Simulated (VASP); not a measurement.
# CaSnF4 (F-43m) in VASP: further runs

Runs on CaSnF4. Level: PBE. Tasks: single point, relaxation of cell and atoms.

Everything below comes from runs of VASP 6.6.1. Logs are shortened: lines on timing, memory, paths and dates and some standing lists are left out, and cuts for length are marked.

**1. The cell of the first run**

Symmetry: F-43m, No. 216, cubic system. Conventional cell: a = 6.904 Å, b = 6.904 Å, c = 6.904 Å, α = 90.00°, β = 90.00°, γ = 90.00°. Within 3.8 Å of Ca (site symmetry -43m) lie 12 F at 2.86 Å and 4 Sn at 2.99 Å. Within 3.8 Å of Sn (site symmetry -43m) lie 12 F at 2.86 Å and 4 Ca at 2.99 Å. Within 3.2 Å of F (site symmetry 3m) lie 6 F at 2.44 Å and 3 Ca at 2.86 Å and 3 Sn at 2.86 Å.

The cell was generated, and may not be a known phase.

**2. Single point, PBE**

File INCAR:

```
SYSTEM = CaSnF4
ALGO = Normal ; EDIFF = 1E-7
ENCUT = 520 ; GGA = PE
ISIF = 2 ; ISMEAR = 0
LASPH = .True. ; LCHARG = .False.
LREAL = .False. ; LWAVE = .False.
NBANDS = 35 ; NELM = 100
PREC = Accurate ; SIGMA = 0.02
```

File KPOINTS:

```
k-points
0
Gamma
  8 8 8
  0 0 0
```

File POSCAR:

```
CaSnF4
1.0
    0.0000000000      3.4521887339      3.4521887339
    3.4521887339      0.0000000000      3.4521887339
    3.4521887339      3.4521887339      0.0000000000
Ca Sn F
1 1 4
Direct
    0.0000000000      0.0000000000      0.0000000000
    0.7500000000      0.7500000000      0.7500000000
    0.3749175426      0.8752473723      0.3749175426
    0.3749175426      0.3749175426      0.8752473723
    0.8752473723      0.3749175426      0.3749175426
    0.3749175426      0.3749175426      0.3749175426
```

Potentials or basis: VASP PAW PBE potentials, release 64 (Ca_sv, Sn_d, F).

On the command line:

```bash
$ cat potpaw_PBE.64/Ca_sv/POTCAR potpaw_PBE.64/Sn_d/POTCAR potpaw_PBE.64/F/POTCAR > POTCAR
$ mpirun -np 1 vasp_std > vasp.out
```

OUTCAR:

```text
SYSTEM = CaSnF4
   EDIFF = 1E-7
   ENCUT = 520
   GGA = PE
   ISIF = 2
   ISMEAR = 0
   LASPH = .True.
   LREAL = .False.
   NELM = 100
   PREC = Accurate

 ion  position               nearest neighbor table
   1  0.000  0.000  0.000-   2 2.99   2 2.99   2 2.99   2 2.99
   2  0.750  0.750  0.750-   1 2.99   1 2.99   1 2.99   1 2.99
   3  0.375  0.875  0.375-
   4  0.375  0.375  0.875-
   5  0.875  0.375  0.375-
   6  0.375  0.375  0.375-

  LATTYP: Found a face centered cubic cell.
 ALAT       =     6.9043774678

  Lattice vectors:

 A1 = (   0.0000000000,   3.4521887339,   3.4521887339)
 A2 = (   3.4521887339,   0.0000000000,   3.4521887339)
 A3 = (   3.4521887339,   3.4521887339,   0.0000000000)

Analysis of symmetry for initial positions (statically):
=====================================================================
 Subroutine PRICEL returns:
 Original cell was already a primitive cell.

 Routine SETGRP: Setting up the symmetry group for a
 face centered cubic supercell.

 Subroutine GETGRP returns: Found 24 space group operations
 (whereof 24 operations were pure point group operations)
 out of a pool of 48 trial point group operations.

The static configuration has the point symmetry T_d .

Analysis of symmetry for dynamics (positions and initial velocities):
=====================================================================
 Subroutine PRICEL returns:
 Original cell was already a primitive cell.

 Routine SETGRP: Setting up the symmetry group for a
 face centered cubic supercell.

 Subroutine GETGRP returns: Found 24 space group operations
 (whereof 24 operations were pure point group operations)
 out of a pool of 48 trial point group operations.

The dynamic configuration has the point symmetry T_d .

 Subroutine INISYM returns: Found 24 space group operations
 (whereof 24 operations are pure point group operations),
 and found     1 'primitive' translations

----------------------------------------------------------------------------------------

                                     Primitive cell

  volume of cell :      82.2837

  direct lattice vectors                    reciprocal lattice vectors
     0.000000000  3.452188734  3.452188734    -0.144835650  0.144835650  0.144835650
     3.452188734  0.000000000  3.452188734     0.144835650 -0.144835650  0.144835650
     3.452188734  3.452188734  0.000000000     0.144835650  0.144835650 -0.144835650

  length of vectors
     4.882132127  4.882132127  4.882132127     0.250862705  0.250862705  0.250862705

  position of ions in fractional coordinates (direct lattice)
     0.000000000  0.000000000  0.000000000
     0.750000000  0.750000000  0.750000000
     0.374917543  0.875247372  0.374917543
     0.374917543  0.374917543  0.875247372
     0.875247372  0.374917543  0.374917543
     0.374917543  0.374917543  0.374917543

  ion indices of the primitive-cell ions
   primitive index   ion index
                 1           1
                 2           2
                 3           3
                 4           4
                 5           5
                 6           6

----------------------------------------------------------------------------------------

 KPOINTS: k-points

Automatic generation of k-mesh.
 Grid dimensions read from file:
 generate k-points for:    8    8    8

 Generating k-lattice:

  Cartesian coordinates                     Fractional coordinates (reciprocal lattice)
    -0.018104456  0.018104456  0.018104456     0.125000000  0.000000000  0.000000000
     0.018104456 -0.018104456  0.018104456     0.000000000  0.125000000  0.000000000
     0.018104456  0.018104456 -0.018104456     0.000000000  0.000000000  0.125000000

  Length of vectors
     0.031357838  0.031357838  0.031357838

  Shift w.r.t. Gamma in fractional coordinates (k-lattice)
     0.000000000  0.000000000  0.000000000

 Subroutine IBZKPT returns following result:
 ===========================================

 Found     29 irreducible k-points:

 Following reciprocal coordinates:
            Coordinates               Weight
  0.000000  0.000000  0.000000      1.000000
  0.125000  0.000000  0.000000      8.000000
  0.250000  0.000000  0.000000      8.000000
  0.375000  0.000000  0.000000      8.000000
  0.500000  0.000000  0.000000      4.000000
  0.125000  0.125000  0.000000      6.000000
[... 16 lines left out ...]
  0.500000  0.250000  0.125000     48.000000
 -0.375000  0.250000  0.125000     24.000000
 [... further k-points ...]
   k-points           NKPTS =     29   k-points in BZ     NKDIM =     29   number of bands    NBANDS=     35
   number of dos      NEDOS =    301   number of ions     NIONS =      6
   total plane-waves  NPLWV =  46656
   dimension x,y,z NGX =    36 NGY =   36 NGZ =   36
   dimension x,y,z NGXF=    72 NGYF=   72 NGZF=   72
   ions per type =               1   1   4
   NGX,Y,Z   is equivalent  to a cutoff of  12.26, 12.26, 12.26 a.u.
   NGXF,Y,Z  is equivalent  to a cutoff of  24.52, 24.52, 24.52 a.u.
 SYSTEM =  CaSnF4
   PREC   = accura    normal or accurate (medium, high low for compatibility)
   ISTART =      0    job   : 0-new  1-cont  2-samecut
   ICHARG =      2    charge: 1-file 2-atom 10-const
   ISPIN  =      1    spin polarized calculation?
   LNONCOLLINEAR =      F non collinear calculations
   LSORBIT =      F    spin-orbit coupling
   LASPH  =      T    aspherical Exc in radial PAW
   ENCUT  =  520.0 eV  38.22 Ry    6.18 a.u.   9.08  9.08  9.08*2*pi/ulx,y,z
   NELM   =    100;   NELMIN=  2; NELMDL= -5     # of ELM steps
   EDIFF  = 0.1E-06   stopping-criterion for ELM
   LREAL  =      F    real-space projection
   EDIFFG = 0.1E-05   stopping-criterion for IOM
   NSW    =      0    number of steps for IOM
   IBRION =     -1    ionic relax: 0-MD 1-quasi-New 2-CG
   NFREE  =      0    steps in history (QN), initial steepest desc. (CG)
   ISIF   =      2    stress and relaxation
   ISYM   =      2    0-nonsym 1-usesym 2-fastsym
   POTIM  = 0.5000    time-step for ionic-motion
   TEBEG  =    0.0;   TEEND  =   0.0 temperature during run
   PSTRESS=    0.0 pullay stress
   NELECT =      52.0000    total number of electrons
   NUPDOWN=      -1.0000    fix difference up-down
   EMIN   =  10.00;   EMAX   =-10.00  energy-range for DOS
   EFERMI =   0.00;   METHOD = LEGACY
   ISMEAR =     0;   SIGMA  =   0.02  broadening in eV -4-tet -1-fermi 0-gaus
   EFERMI_NEDOS =   21; number of points for ismear=-14 and -15
   IALGO  =     38    algorithm
   IMIX   =      4    mixing-type and parameters
     AMIX     =   0.40;   BMIX     =  1.00
     AMIX_MAG =   1.60;   BMIX_MAG =  1.00
  volume/ion in A,a.u.               =      13.71        92.55
  Fermi-wavevector in a.u.,A,eV,Ry     =   1.404876  2.654831 26.853511  1.973677
  Thomas-Fermi vector in A             =   2.527394
   LORBIT       =      0    0 simple, 1 ext, 2 COOP (PROOUT), +10 PAW based schemes
   GGA     = PE    functional components
   LHFCALC =     F    Hartree Fock is set to
   AEXX    =    0.0000 exact exchange contribution
   IVDW    =     0    specifies the selected vdW correction
   LEPSILON=     F    determine dielectric tensor
   LRPA    =     F    only Hartree local field effects (RPA)
 non-spin polarized calculation
 Gauss-broadening in eV      SIGMA  =   0.02
  energy-cutoff  :      520.00
  volume of cell :       82.28
 maximum number of plane-waves:      2252
   NGX = 19   NGY = 19   NGZ = 19

 number of electron      51.9999971 magnetization

 Free energy of the ion-electron system (eV)
  ---------------------------------------------------
  ext. energy  EPLUGINS =         0.00000000
  ---------------------------------------------------
  free energy    TOTEN  =       -22.65827039 eV

  energy without entropy =      -22.65827039  energy(sigma->0) =      -22.65827039

 E-fermi :   3.7447     XC(G=0): -10.4306

 val. band max:        3.5624638169   @ k =   0.0000   0.0000   0.0000
 cond. band min:       4.5333968039   @ k =   0.2500   0.0000   0.0000
 fundamental gap:      0.9709329870
 Fermi energy:         3.7447468720

 k-point     1 :       0.0000    0.0000    0.0000
  band No.  band energies     occupation
      1     -37.7216      2.00000
      2     -18.9635      2.00000
      3     -18.9635      2.00000
      4     -18.9635      2.00000
      5     -18.7271      2.00000
      6     -18.7271      2.00000
[... 27 lines left out ...]
     34       9.8629      0.00000
     35      11.7505      0.00000

 k-point     2 :       0.1250    0.0000    0.0000
  band No.  band energies     occupation
      1     -37.7214      2.00000
      2     -18.9612      2.00000
      3     -18.9591      2.00000
      4     -18.9591      2.00000
      5     -18.7288      2.00000
      6     -18.7288      2.00000
[... 27 lines left out ...]
     34       9.8430      0.00000
     35      12.2127      0.00000

 k-point     3 :       0.2500    0.0000    0.0000
  band No.  band energies     occupation
      1     -37.7211      2.00000
      2     -18.9489      2.00000
      3     -18.9489      2.00000
      4     -18.9435      2.00000
      5     -18.7323      2.00000
      6     -18.7323      2.00000
[... 27 lines left out ...]
     34       9.7919      0.00000
     35      12.3913      0.00000
[... 723 lines left out ...]
 k-point    23 :       0.5000    0.2500    0.1250
  band No.  band energies     occupation
      1     -37.7207      2.00000
      2     -18.9438      2.00000
      3     -18.9252      2.00000
      4     -18.8676      2.00000
      5     -18.7497      2.00000
      6     -18.7338      2.00000
[... 27 lines left out ...]
     34       9.5406      0.00000
     35      12.3985      0.00000

 k-point    24 :      -0.3750    0.2500    0.1250
  band No.  band energies     occupation
      1     -37.7206      2.00000
      2     -18.9431      2.00000
      3     -18.9206      2.00000
      4     -18.8104      2.00000
      5     -18.7653      2.00000
      6     -18.7396      2.00000
[... 27 lines left out ...]
     34       9.5073      0.00000
     35      12.2384      0.00000

 [... further k-points ...]

------------------------ aborting loop because EDIFF is reached ----------------------------------------

  FORCE on cell =-STRESS in cart. coord.  units (eV):
  Direction    XX          YY          ZZ          XY          YZ          ZX
  --------------------------------------------------------------------------------------
  -------------------------------------------------------------------------------------
  Total       -0.1083177     -0.1083177     -0.1083177      0.0000000      0.0000000      0.0000000
  in kB       -2.1090971     -2.1090971     -2.1090971      0.0000000      0.0000000      0.0000000
  external PRESSURE =      -2.1090971 kB  Pullay stress =       0.0000000 kB

 VOLUME and BASIS-vectors are now :
 -----------------------------------------------------------------------------
  energy-cutoff  :      520.00
  volume of cell :       82.28
      direct lattice vectors                 reciprocal lattice vectors
     0.000000000  3.452188734  3.452188734    -0.144835650  0.144835650  0.144835650
     3.452188734  0.000000000  3.452188734     0.144835650 -0.144835650  0.144835650
     3.452188734  3.452188734  0.000000000     0.144835650  0.144835650 -0.144835650

 POSITION                                       TOTAL-FORCE (eV/Angst)
 -----------------------------------------------------------------------------------
      0.00000      0.00000      0.00000         0.000000      0.000000      0.000000
      5.17828      5.17828      5.17828         0.000000      0.000000      0.000000
      4.31581      2.58857      4.31581         0.001600     -0.001600      0.001600
      4.31581      4.31581      2.58857         0.001600      0.001600     -0.001600
      2.58857      4.31581      4.31581        -0.001600      0.001600      0.001600
      2.58857      2.58857      2.58857        -0.001600     -0.001600     -0.001600
 -----------------------------------------------------------------------------------
    total drift:                               -0.000001     -0.000001     -0.000001

  FREE ENERGIE OF THE ION-ELECTRON SYSTEM (eV)
  ---------------------------------------------------
  free  energy   TOTEN  =       -22.6582703944 eV

  energy  without entropy=      -22.6582703944  energy(sigma->0) =      -22.65827039
```

It took 82 s on 1 thread of Intel Xeon Platinum 8259CL at 2.50GHz (Skylake/Cascade Lake), shared host; peak memory 0.24 GiB.

What came out:

* Free energy: -22.6583 eV
* Pressure: -0.2 GPa
* Band gap on the k mesh: 0.97 eV (least direct gap 1.01 eV)

Forces on the atoms (eV/Å):
```
Ca   0.000  0.000  0.000
Sn   0.000  0.000  0.000
F    0.002 -0.002  0.002
F    0.002  0.002 -0.002
F   -0.002  0.002  0.002
F   -0.002 -0.002 -0.002
```

Levels at points of the mesh, in eV from the valence-band top:
| k point | band 23 | band 24 | band 25 | band 26 | band 27 | band 28 | band 29 | band 30 |
| --- | --- | --- | --- | --- | --- | --- | --- | --- |
| (0.00, 0.00, 0.00) | -1.13 | 0.00 | 0.00 | 0.00 | 1.48 | 1.48 | 1.48 | 4.83 |
| (0.50, 0.00, 0.00) | -1.47 | -1.12 | -0.06 | -0.06 | 1.23 | 2.11 | 2.11 | 4.48 |
| (0.50, 0.50, 0.00) | -2.00 | -1.48 | -0.18 | -0.18 | 1.69 | 1.96 | 1.96 | 4.56 |

Caveat: spin-orbit coupling is left out, which moves the levels of the heavy elements. A k mesh can miss the band edges.

(Part 1 of 2 ends here.)
